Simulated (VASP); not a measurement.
Input of a VASP 6.6.1 run:

File INCAR:

```
SYSTEM = Sr2NCl
  ALGO = Fast
  EDIFF = 1E-6
  ENCUT = 520
  GGA = PE
  ISIF = 2
  ISMEAR = 0
  LASPH = .True.
  LCHARG = .False.
  LREAL = .False.
  LWAVE = .False.
  NBANDS = 24
  NELM = 100
  PREC = Accurate
  SIGMA = 0.02
```

File KPOINTS:

```
k-points
0
Gamma
  12 12 12
  0 0 0
```

Contents of POSCAR:

```
Sr2NCl
1.0
    1.9537509333      1.1279986273      7.1006620569
   -1.9537509333      1.1279986273      7.1006620569
    0.0000000000     -2.2559972546      7.1006620569
Sr N Cl
2 1 1
Direct
    0.7701089908      0.7701089908      0.7701089908
    0.2298910092      0.2298910092      0.2298910092
    0.5000000000      0.5000000000      0.5000000000
    0.0000000000      0.0000000000      0.0000000000
```

Potentials or basis: VASP PAW PBE potentials, release 64 (Sr_sv, N, Cl).

Launch:

```sh
$ cat potpaw_PBE.64/Sr_sv/POTCAR potpaw_PBE.64/N/POTCAR potpaw_PBE.64/Cl/POTCAR > POTCAR
$ mpirun -np 1 vasp_std > vasp.out
```

Q: Estimate the largest force.

A: 0.038 eV/Å.

Q: What does it give for the band gap on the k mesh?

A: 1.94 eV, direct.

Q: Predict the pressure.

A: 0.2 GPa.

Forces on the atoms (eV/Å):
```
Sr   0.000  0.000 -0.038
Sr   0.000  0.000  0.038
N    0.000  0.000  0.000
Cl   0.000  0.000  0.000
```

A k mesh can miss the band edges. A hybrid or GW would open this gap; PBE tends to underestimate it.

Run time: the PBE single point behind this (4 atoms in its input) needed 34 min on one MPI rank of Intel Xeon Platinum 8375C (Ice Lake). The host was shared with other jobs.
